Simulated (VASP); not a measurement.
**GaAg3: relaxation of cell and atoms with BLYP+D3(BJ)**

The system is GaAg3.

```
Ga Ag
1.0
     4.08129    0.00000    0.00000
     0.00000    4.08129    0.00000
     0.00000    0.00000    4.08129
Ga Ag
1 3
Cartesian
  0.0000 0.0000 0.0000
  2.0406 0.0000 2.0406
  0.0000 2.0406 2.0406
  2.0406 2.0406 0.0000
```

- Program: VASP 6.6.1
- Task: relaxation of cell and atoms
- Functional: BLYP
- Dispersion: D3(BJ)
- Potentials or basis: VASP PAW PBE potentials, release 64 (Ga_d, Ag)
- Cutoff: 600 eV
- k mesh: 6 × 6 × 6
- Occupations: methfessel-paxton, width 0.1 eV
- Spin: no spin polarisation
- Dipole correction: no
- Further INCAR settings: ALGO = Normal; EDIFF = 1e-06; IBRION = 2; EDIFFG = -0.01; NSW = 60; ISIF = 3

```yaml
Relaxed_volume: 16.71 Å³/atom
Relaxed_cell: a = 4.059 Å, b = 4.059 Å, c = 4.059 Å, α = 90.00°, β = 90.00°, γ = 90.00°
Space_group_after_relaxing_to_0.1_Å: Pm-3m (No. 221)
Energy_gained_by_relaxing: 1.3 meV/atom
Ionic_steps: 3
Pressure_after_relaxing: 0.0 GPa
Band_gap_on_the_k_mesh: zero (bands 23 and 24 overlap by 4.09 eV)
Dispersion_energy_per_atom: -1.215 eV
```

The path:
```tsv
step	energy change (eV)	largest force (eV/Å)	pressure (GPa)	volume (Å³)
1	0.0000	0.0000	-1.51	67.98
2	-0.0046	0.0000	0.62	66.42
3	-0.0054	0.0000	-0.04	66.85
```

Final structure:
```
CELL_PARAMETERS angstrom
4.05858 0.00000 0.00000
0.00000 4.05858 0.00000
0.00000 0.00000 4.05858
ATOMIC_POSITIONS crystal
Ga 0.00000 0.00000 0.00000
Ag 0.50000 0.00000 0.50000
Ag 0.00000 0.50000 0.50000
Ag 0.50000 0.50000 0.00000
```

Levels at points of the mesh, in eV from the Fermi level:
```tsv
k point	band 19	band 20	band 21	band 22	band 23	band 24	band 25	band 26	band 27
(0.00, 0.00, 0.00)	-3.27	-3.27	-3.27	-0.27	-0.27	-0.27	1.84	5.18	5.18
(0.50, 0.00, 0.00)	-4.49	-4.34	-3.94	-3.27	2.44	3.03	3.03	4.58	4.58
(0.50, 0.50, 0.00)	-4.35	-4.31	-3.44	-2.59	-1.57	-1.57	4.94	4.96	7.25
(0.50, 0.50, 0.50)	-3.51	-3.51	-2.27	-2.27	-2.27	-1.35	-0.62	2.24	2.24
```

It took 82 s on 1 thread of Intel(R) Xeon(R) 6975P-C (Granite Rapids), on a shared host, peak memory 0.24 GiB.

Caveat: the dispersion term is far too large for a dense solid, which distorts pressure and volume; the PAW data sets were made with another functional, which shifts forces and pressure a little.
